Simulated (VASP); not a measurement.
# ScIn3 (Pm-3m) in VASP: notebook

Runs on ScIn3. Level: PBEsol. Tasks: single point.

All numbers are computed with VASP 6.6.1; they aren't measurements. Logs are shortened: lines on timing, memory, paths and dates and some standing lists are left out, and cuts for length are marked.

### Step 1. The cell of the first run

Symmetry: Pm-3m, No. 221, cubic system. The conventional cell has a = 4.369 Å, b = 4.369 Å, c = 4.369 Å, α = 90.00°, β = 90.00°, γ = 90.00°. Within 4.1 Å of Sc (site symmetry m-3m) lie 12 In at 3.09 Å. In (site symmetry 4/mmm) has 4 Sc at 3.09 Å and 8 In at 3.09 Å within 4.1 Å.

### Step 2. Single point, PBEsol (volume scaled by 0.94)

Input file INCAR:

```
SYSTEM = ScIn3
  PREC = Accurate
  ENCUT = 520
  EDIFF = 1E-6
  ISMEAR = -1
  SIGMA = 0.08
  LREAL = .False.
  LASPH = .True.
  NELM = 100
  ALGO = Normal
  ISIF = 2
  LWAVE = .False.
  LCHARG = .True.
  GGA = PS
  LELF = .True.
  LVHAR = .True.
  NBANDS = 33
```

Input file KPOINTS:

```
Automatic mesh
0
Gamma
  8 8 8
  0 0 0
```

Input file POSCAR:

```
ScIn3
1.0
    4.3689540449      0.0000000000      0.0000000000
    0.0000000000      4.3689540449      0.0000000000
    0.0000000000      0.0000000000      4.3689540449
Sc In
1 3
Direct
    0.0000000000      0.0000000000      0.0000000000
    0.0000000000      0.5000000000      0.5000000000
    0.5000000000      0.0000000000      0.5000000000
    0.5000000000      0.5000000000      0.0000000000
```

Potentials or basis: VASP PAW PBE potentials, release 64 (Sc_sv, In_d).

The run is started by

```console
$ cat potpaw_PBE.64/Sc_sv/POTCAR potpaw_PBE.64/In_d/POTCAR > POTCAR
$ mpirun -np 1 vasp_std > vasp.out
```

OUTCAR:

```text
SYSTEM = ScIn3
   PREC = Accurate
   ENCUT = 520
   EDIFF = 1E-6
   ISMEAR = -1
   LREAL = .False.
   LASPH = .True.
   NELM = 100
   ISIF = 2
   GGA = PS

 ion  position               nearest neighbor table
   1  0.000  0.000  0.000-   2 3.09   3 3.09   4 3.09   2 3.09   3 3.09   2 3.09   4 3.09   2 3.09
                             3 3.09   4 3.09   3 3.09   4 3.09
   2  0.000  0.500  0.500-   1 3.09   3 3.09   4 3.09   1 3.09   4 3.09   1 3.09   3 3.09   1 3.09
                             3 3.09   4 3.09   4 3.09   3 3.09
   3  0.500  0.000  0.500-   1 3.09   2 3.09   4 3.09   1 3.09   4 3.09   2 3.09   4 3.09   4 3.09
                             1 3.09   2 3.09   1 3.09   2 3.09
   4  0.500  0.500  0.000-   1 3.09   2 3.09   3 3.09   2 3.09   3 3.09   1 3.09   3 3.09   3 3.09
                             1 3.09   2 3.09   2 3.09   1 3.09

  LATTYP: Found a simple cubic cell.
 ALAT       =     4.3689540449

  Lattice vectors:

 A1 = (   4.3689540449,   0.0000000000,   0.0000000000)
 A2 = (   0.0000000000,   4.3689540449,   0.0000000000)
 A3 = (   0.0000000000,   0.0000000000,   4.3689540449)

Analysis of symmetry for initial positions (statically):
=====================================================================
 Subroutine PRICEL returns:
 Original cell was already a primitive cell.

 Routine SETGRP: Setting up the symmetry group for a
 simple cubic supercell.

 Subroutine GETGRP returns: Found 48 space group operations
 (whereof 48 operations were pure point group operations)
 out of a pool of 48 trial point group operations.

The static configuration has the point symmetry O_h .

Analysis of symmetry for dynamics (positions and initial velocities):
=====================================================================
 Subroutine PRICEL returns:
 Original cell was already a primitive cell.

 Routine SETGRP: Setting up the symmetry group for a
 simple cubic supercell.

 Subroutine GETGRP returns: Found 48 space group operations
 (whereof 48 operations were pure point group operations)
 out of a pool of 48 trial point group operations.

The dynamic configuration has the point symmetry O_h .

 Subroutine INISYM returns: Found 48 space group operations
 (whereof 48 operations are pure point group operations),
 and found     1 'primitive' translations

----------------------------------------------------------------------------------------

                                     Primitive cell

  volume of cell :      83.3935

  direct lattice vectors                    reciprocal lattice vectors
     4.368954045  0.000000000  0.000000000     0.228887736  0.000000000  0.000000000
     0.000000000  4.368954045  0.000000000     0.000000000  0.228887736  0.000000000
     0.000000000  0.000000000  4.368954045     0.000000000  0.000000000  0.228887736

  length of vectors
     4.368954045  4.368954045  4.368954045     0.228887736  0.228887736  0.228887736

  position of ions in fractional coordinates (direct lattice)
     0.000000000  0.000000000  0.000000000
     0.000000000  0.500000000  0.500000000
     0.500000000  0.000000000  0.500000000
     0.500000000  0.500000000  0.000000000

  ion indices of the primitive-cell ions
   primitive index   ion index
                 1           1
                 2           2
                 3           3
                 4           4

----------------------------------------------------------------------------------------

 KPOINTS: Automatic mesh

Automatic generation of k-mesh.
 Grid dimensions read from file:
 generate k-points for:    8    8    8

 Generating k-lattice:

  Cartesian coordinates                     Fractional coordinates (reciprocal lattice)
     0.028610967  0.000000000  0.000000000     0.125000000  0.000000000  0.000000000
     0.000000000  0.028610967  0.000000000     0.000000000  0.125000000  0.000000000
     0.000000000  0.000000000  0.028610967     0.000000000  0.000000000  0.125000000

  Length of vectors
     0.028610967  0.028610967  0.028610967

  Shift w.r.t. Gamma in fractional coordinates (k-lattice)
     0.000000000  0.000000000  0.000000000

 Subroutine IBZKPT returns following result:
 ===========================================

 Found     35 irreducible k-points:

 Following reciprocal coordinates:
            Coordinates               Weight
  0.000000  0.000000  0.000000      1.000000
  0.125000  0.000000  0.000000      6.000000
  0.250000  0.000000  0.000000      6.000000
  0.375000  0.000000  0.000000      6.000000
  0.500000  0.000000  0.000000      3.000000
  0.125000  0.125000  0.000000     12.000000
[... 16 lines left out ...]
  0.375000  0.375000  0.125000     24.000000
  0.500000  0.375000  0.125000     24.000000
 [... further k-points ...]
   k-points           NKPTS =     35   k-points in BZ     NKDIM =     35   number of bands    NBANDS=     33
   number of dos      NEDOS =    301   number of ions     NIONS =      4
   total plane-waves  NPLWV =  32768
[... 36 lines left out ...]
   AEXX    =    0.0000 exact exchange contribution
   IVDW    =     0    specifies the selected vdW correction
   LEPSILON=     F    determine dielectric tensor
   LRPA    =     F    only Hartree local field effects (RPA)
 non-spin polarized calculation
  energy-cutoff  :      520.00
  volume of cell :       83.39
 maximum number of plane-waves:      2276
   NGX = 17   NGY = 17   NGZ = 17

 number of electron      49.9999968 magnetization

 Free energy of the ion-electron system (eV)
  ---------------------------------------------------
  ext. energy  EPLUGINS =         0.00000000
  ---------------------------------------------------
  free energy    TOTEN  =       -16.99899431 eV

  energy without entropy =      -16.96329606  energy(sigma->0) =      -16.98114519

 E-fermi :   8.9924     XC(G=0): -11.3244

 val. band max:        8.9428423813   @ k =   0.3750   0.1250   0.0000
 cond. band min:       8.9937781366   @ k =   0.5000   0.2500   0.0000
 fundamental gap:      0.0509357553
 Fermi energy:         8.9924301642

 k-point     1 :       0.0000    0.0000    0.0000
  band No.  band energies     occupation
      1     -40.5054      2.00000
      2     -19.2699      2.00000
      3     -19.2699      2.00000
      4     -19.2699      2.00000
      5      -6.2499      2.00000
      6      -6.2111      2.00000
[... 25 lines left out ...]
     32      13.6018      0.00000
     33      13.6018      0.00000

 k-point     2 :       0.1250    0.0000    0.0000
  band No.  band energies     occupation
      1     -40.5054      2.00000
      2     -19.2723      2.00000
      3     -19.2701      2.00000
      4     -19.2701      2.00000
      5      -6.2247      2.00000
      6      -6.2043      2.00000
[... 25 lines left out ...]
     32      13.7009      0.00000
     33      13.7011      0.00000

 k-point     3 :       0.2500    0.0000    0.0000
  band No.  band energies     occupation
      1     -40.5052      2.00000
      2     -19.2781      2.00000
      3     -19.2703      2.00000
      4     -19.2703      2.00000
      5      -6.1869      2.00000
      6      -6.1563      2.00000
[... 25 lines left out ...]
     32      13.3679      0.00000
     33      13.7324      0.00000

 k-point     4 :       0.3750    0.0000    0.0000
  band No.  band energies     occupation
      1     -40.5050      2.00000
      2     -19.2838      2.00000
      3     -19.2706      2.00000
      4     -19.2706      2.00000
      5      -6.1683      2.00000
      6      -6.0702      2.00000
[... 25 lines left out ...]
     32      12.6134      0.00000
     33      12.8677      0.00000

 k-point     5 :       0.5000    0.0000    0.0000
  band No.  band energies     occupation
      1     -40.5049      2.00000
      2     -19.2861      2.00000
      3     -19.2707      2.00000
      4     -19.2707      2.00000
      5      -6.1600      2.00000
      6      -6.0248      2.00000
[... 604 lines left out ...]
 k-point    22 :       0.5000    0.2500    0.1250
  band No.  band energies     occupation
      1     -40.5047      2.00000
      2     -19.2843      2.00000
      3     -19.2769      2.00000
      4     -19.2725      2.00000
      5      -6.0732      2.00000
      6      -5.9661      2.00000
[... 25 lines left out ...]
     32      13.7564      0.00000
     33      14.2303      0.00000

 k-point    23 :       0.3750    0.3750    0.1250
  band No.  band energies     occupation
      1     -40.5046      2.00000
      2     -19.2819      2.00000
      3     -19.2810      2.00000
      4     -19.2726      2.00000
      5      -6.0467      2.00000
      6      -5.9848      2.00000
[... 25 lines left out ...]
     32      12.7889      0.00000
     33      14.7485      0.00000

 k-point    24 :       0.5000    0.3750    0.1250
  band No.  band energies     occupation
      1     -40.5045      2.00000
      2     -19.2832      2.00000
      3     -19.2811      2.00000
      4     -19.2726      2.00000
      5      -6.0092      2.00000
      6      -5.9708      2.00000
[... 25 lines left out ...]
     32      13.6160      0.00000
     33      13.7512      0.00000

 [... further k-points ...]
[... 5 lines left out ...]
  --------------------------------------------------------------------------------------
  -------------------------------------------------------------------------------------
  Total        2.2378197      2.2378197      2.2378197     -0.0000000     -0.0000000     -0.0000000
  in kB       42.9935446     42.9935446     42.9935446     -0.0000000     -0.0000000     -0.0000000
  external PRESSURE =      42.9935446 kB  Pullay stress =       0.0000000 kB

 VOLUME and BASIS-vectors are now :
 -----------------------------------------------------------------------------
  energy-cutoff  :      520.00
  volume of cell :       83.39
      direct lattice vectors                 reciprocal lattice vectors
     4.368954045  0.000000000  0.000000000     0.228887736  0.000000000  0.000000000
     0.000000000  4.368954045  0.000000000     0.000000000  0.228887736  0.000000000
     0.000000000  0.000000000  4.368954045     0.000000000  0.000000000  0.228887736

 POSITION                                       TOTAL-FORCE (eV/Angst)
 -----------------------------------------------------------------------------------
      0.00000      0.00000      0.00000         0.000000      0.000000      0.000000
      0.00000      2.18448      2.18448         0.000000      0.000000      0.000000
      2.18448      0.00000      2.18448         0.000000      0.000000      0.000000
      2.18448      2.18448      0.00000         0.000000      0.000000      0.000000
 -----------------------------------------------------------------------------------
    total drift:                                0.000000     -0.000000     -0.000000

  FREE ENERGIE OF THE ION-ELECTRON SYSTEM (eV)
  ---------------------------------------------------
  free  energy   TOTEN  =       -16.9989943083 eV

  energy  without entropy=      -16.9632960631  energy(sigma->0) =      -16.98114519
```

It took 1.7 min on 1 thread of Oxide Virtual Turin-like, shared host; peak memory 0.19 GiB.

Results:

- Free energy: -16.9990 eV
- Pressure: 4.3 GPa
- Band gap on the k mesh: zero (band 25 reaches 9.20 eV, above the bottom of band 26 at 5.75 eV)

Levels at points of the mesh, in eV from the Fermi level:
```csv
k point,band 22,band 23,band 24,band 25,band 26,band 27,band 28,band 29
"(0.00, 0.00, 0.00)",-2.62,-2.18,-2.18,-2.18,1.43,1.43,1.43,2.57
"(0.50, 0.00, 0.00)",-1.63,-1.63,-1.09,-0.83,1.27,1.27,1.30,1.43
"(0.50, 0.50, 0.00)",-6.14,-4.36,-0.48,-0.48,1.11,1.64,1.70,2.06
"(0.50, 0.50, 0.50)",-5.04,-4.57,-3.24,-3.24,-3.24,1.53,1.96,1.96
```

Caveat: the PAW data sets were made with another functional, which shifts forces and pressure a little; spin-orbit coupling is left out, which moves the levels of the heavy elements.

### Step 3. Single point, PBEsol (volume scaled by 0.98)

Input file INCAR:

```
SYSTEM = ScIn3
PREC = Accurate
ENCUT = 520
EDIFF = 1E-7
ISMEAR = -1
SIGMA = 0.08
LREAL = .FALSE.
LASPH = .TRUE.
NELM = 100
ALGO = Normal
ISIF = 2
LWAVE = .FALSE.
LCHARG = .FALSE.
GGA = PS
NBANDS = 33
```

Input file KPOINTS:

```
regular mesh
0
G
  8 8 8
  0 0 0
```

Input file POSCAR:

```
ScIn3
1.0
    4.4300662122      0.0000000000      0.0000000000
    0.0000000000      4.4300662122      0.0000000000
    0.0000000000      0.0000000000      4.4300662122
Sc In
1 3
Direct
    0.0000000000      0.0000000000      0.0000000000
    0.0000000000      0.5000000000      0.5000000000
    0.5000000000      0.0000000000      0.5000000000
    0.5000000000      0.5000000000      0.0000000000
```

Potentials or basis: VASP PAW PBE potentials, release 64 (Sc_sv, In_d).

The run is started by

```console
$ cat potpaw_PBE.64/Sc_sv/POTCAR potpaw_PBE.64/In_d/POTCAR > POTCAR
$ mpirun -np 1 vasp_std > vasp.out
```

Wall time 3.5 min (1 thread of Oxide Virtual Turin-like, shared host); peak memory 0.22 GiB.

It converged, with:

```yaml
Free_energy: -17.0593 eV
Pressure: 1.1 GPa
Band_gap_on_the_k_mesh: zero (band 25 reaches 8.67 eV, above the bottom of band 26 at 5.37 eV)
```

Levels at points of the mesh, in eV from the Fermi level:
| k point | band 22 | band 23 | band 24 | band 25 | band 26 | band 27 | band 28 | band 29 |
| --- | --- | --- | --- | --- | --- | --- | --- | --- |
| (0.00, 0.00, 0.00) | -2.60 | -2.05 | -2.05 | -2.05 | 1.38 | 1.38 | 1.38 | 2.49 |
| (0.50, 0.00, 0.00) | -1.51 | -1.51 | -0.99 | -0.95 | 1.25 | 1.25 | 1.25 | 1.39 |
| (0.50, 0.50, 0.00) | -5.99 | -4.18 | -0.41 | -0.41 | 1.11 | 1.58 | 1.65 | 2.04 |
| (0.50, 0.50, 0.50) | -4.95 | -4.31 | -3.09 | -3.09 | -3.09 | 1.39 | 1.89 | 1.89 |

Caveat: the PAW data sets were made with another functional, which shifts forces and pressure a little; spin-orbit coupling is left out, which moves the levels of the heavy elements.

### Step 4. Single point, PBEsol (volume scaled by 1.01)

Input file INCAR:

```
SYSTEM = ScIn3
ALGO     = Normal         ! electronic algorithm
EDIFF    = 1E-7           ! SCF threshold, eV
ENCUT    = 520            ! plane-wave cutoff, eV
GGA      = PS             ! functional
ISIF     = 2              ! what is computed and relaxed
ISMEAR   = -1             ! smearing method
LASPH    = .True.         ! aspherical terms in the spheres
LCHARG   = .False.        ! write CHGCAR
LREAL    = .False.        ! projectors in reciprocal space
LWAVE    = .False.        ! write WAVECAR
NBANDS   = 33             ! bands
NELM     = 80             ! most SCF steps
PREC     = Accurate       ! precision mode
SIGMA    = 0.08           ! smearing width, eV
```

Input file KPOINTS:

```
k-points
0
Gamma
  8 8 8
  0 0 0
```

Input file POSCAR:

```
ScIn3
1.0
    4.4748173846      0.0000000000      0.0000000000
    0.0000000000      4.4748173846      0.0000000000
    0.0000000000      0.0000000000      4.4748173846
Sc In
1 3
Direct
    0.0000000000      0.0000000000      0.0000000000
    0.0000000000      0.5000000000      0.5000000000
    0.5000000000      0.0000000000      0.5000000000
    0.5000000000      0.5000000000      0.0000000000
```

The run is started by

```console
$ cat potpaw_PBE.64/Sc_sv/POTCAR potpaw_PBE.64/In_d/POTCAR > POTCAR
$ mpirun -np 1 vasp_std > vasp.out
```

It took 4 min on 1 thread of Oxide Virtual Turin-like, shared host; peak memory 0.22 GiB.

Results (log left out):

| Quantity | Value |
| --- | --- |
| Free energy | -17.0618 eV |
| Pressure | -0.9 GPa |
| Band gap on the k mesh | zero (band 25 reaches 8.32 eV, above the bottom of band 26 at 5.10 eV) |

Levels at points of the mesh, in eV from the Fermi level:
| k point | band 22 | band 23 | band 24 | band 25 | band 26 | band 27 | band 28 | band 29 |
| --- | --- | --- | --- | --- | --- | --- | --- | --- |
| (0.00, 0.00, 0.00) | -2.59 | -1.96 | -1.96 | -1.96 | 1.35 | 1.35 | 1.35 | 2.42 |
| (0.50, 0.00, 0.00) | -1.43 | -1.43 | -1.04 | -0.92 | 1.22 | 1.23 | 1.23 | 1.36 |
| (0.50, 0.50, 0.00) | -5.89 | -4.06 | -0.37 | -0.37 | 1.11 | 1.54 | 1.61 | 2.03 |
| (0.50, 0.50, 0.50) | -4.89 | -4.14 | -2.98 | -2.98 | -2.98 | 1.30 | 1.84 | 1.84 |

Caveat: the PAW data sets were made with another functional, which shifts forces and pressure a little; spin-orbit coupling is left out, which moves the levels of the heavy elements.

### Step 5. Single point, PBEsol (volume scaled by 1.04)

Input file INCAR:

```
PREC     = Accurate       # precision mode
ENCUT    = 520            # plane-wave cutoff, eV
EDIFF    = 1E-6           # SCF threshold, eV
ISMEAR   = -1             # smearing method
SIGMA    = 0.08           # smearing width, eV
LREAL    = False          # projectors in reciprocal space
LASPH    = True           # aspherical terms in the spheres
NELM     = 100            # most SCF steps
ALGO     = Normal         # electronic algorithm
ISIF     = 2              # what is computed and relaxed
LWAVE    = False          # write WAVECAR
LCHARG   = False          # write CHGCAR
GGA      = PS             # functional
NBANDS   = 33             # bands
```

Input file KPOINTS:

```
regular mesh
0
Gamma
  8 8 8
```

Input file POSCAR:

```
ScIn3
1.0
    4.5186909410      0.0000000000      0.0000000000
    0.0000000000      4.5186909410      0.0000000000
    0.0000000000      0.0000000000      4.5186909410
Sc In
1 3
Direct
    0.0000000000      0.0000000000      0.0000000000
    0.0000000000      0.5000000000      0.5000000000
    0.5000000000      0.0000000000      0.5000000000
    0.5000000000      0.5000000000      0.0000000000
```

The run is started by

```console
$ cat potpaw_PBE.64/Sc_sv/POTCAR potpaw_PBE.64/In_d/POTCAR > POTCAR
$ mpirun -np 1 vasp_std > vasp.out
```

It took 3.4 min on 1 thread of Oxide Virtual Turin-like, shared host; peak memory 0.22 GiB.

Results (log left out):

```yaml
Free_energy: -17.0339 eV
Pressure: -2.6 GPa
Band_gap_on_the_k_mesh: zero (band 25 reaches 7.99 eV, above the bottom of band 26 at 4.86 eV)
```

Levels at points of the mesh, in eV from the Fermi level:
| k point | band 21 | band 22 | band 23 | band 24 | band 25 | band 26 | band 27 | band 28 | band 29 | band 30 |
| --- | --- | --- | --- | --- | --- | --- | --- | --- | --- | --- |
| (0.00, 0.00, 0.00) | -2.58 | -2.58 | -1.87 | -1.87 | -1.87 | 1.31 | 1.31 | 1.31 | 2.36 | 2.66 |
| (0.50, 0.00, 0.00) | -7.19 | -1.35 | -1.35 | -1.12 | -0.86 | 1.18 | 1.22 | 1.22 | 1.33 | 2.32 |
| (0.50, 0.50, 0.00) | -5.79 | -5.79 | -3.94 | -0.33 | -0.33 | 1.10 | 1.50 | 1.57 | 2.02 | 2.82 |
| (0.50, 0.50, 0.50) | -4.83 | -4.83 | -3.97 | -2.88 | -2.88 | -2.88 | 1.22 | 1.79 | 1.79 | 2.65 |

Caveat: the PAW data sets were made with another functional, which shifts forces and pressure a little; spin-orbit coupling is left out, which moves the levels of the heavy elements.

### Step 6. Summary

| cell | gap on the mesh (eV) | pressure (GPa) |
| --- | --- | --- |
| a = 4.369 Å, 4 atoms | none | 4.3 |
| a = 4.430 Å, 4 atoms | none | 1.1 |
| a = 4.475 Å, 4 atoms | none | -0.9 |
| a = 4.519 Å, 4 atoms | none | -2.6 |

Alike in all rows: task single point; level PBEsol; potentials or basis VASP PAW PBE potentials, release 64 (Sc_sv, In_d); no spin polarisation; k mesh 8 × 8 × 8; cutoff (eV) 520; smearing fermi-dirac 0.08 eV.

Caveats: the PAW data sets were made with another functional, which shifts forces and pressure a little; spin-orbit coupling is left out, which moves the levels of the heavy elements.

Total energies depend on the potentials used, so only differences within one code and one set of settings carry meaning.
